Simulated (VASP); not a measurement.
**CuPd (Skaergaardite): equation of state with LDA**

CuPd (Skaergaardite):

```
Pd Cu
1.0
     2.93421    0.00000    0.00000
     0.00000    2.93421    0.00000
     0.00000    0.00000    2.93421
Pd Cu
1 1
Direct
  0.50000 0.50000 0.50000
  0.00000 0.00000 0.00000
```

* Program: VASP 6.6.1
* Task: equation of state
* Functional: LDA
* Potentials or basis: VASP PAW LDA potentials, release 64 (Pd, Cu)
* Cutoff: 520 eV
* k mesh: 8 × 8 × 8
* Occupations: fermi-dirac, width 0.05 eV
* Spin: no spin polarisation
* Ladder: gaps
* Further INCAR settings: ALGO = Normal; EDIFF = 1e-06

```yaml
Equilibrium_volume: 12.62 Å³/atom
Bulk_modulus: 204 GPa
Pressure_derivative_of_the_bulk_modulus: "5.2 (rough: it moves with the points fitted)"
```

Energy against volume, from the lowest point:
```
volume (Å³/atom)  energy (meV/atom)
          12.126              13.58
          12.379               3.16
          12.631               0.00
          12.884               3.26
          13.136              12.20
```

All runs of the series together: 56 s on 1 thread of AMD EPYC 7R13 Processor (Zen 3), with other jobs on the host.
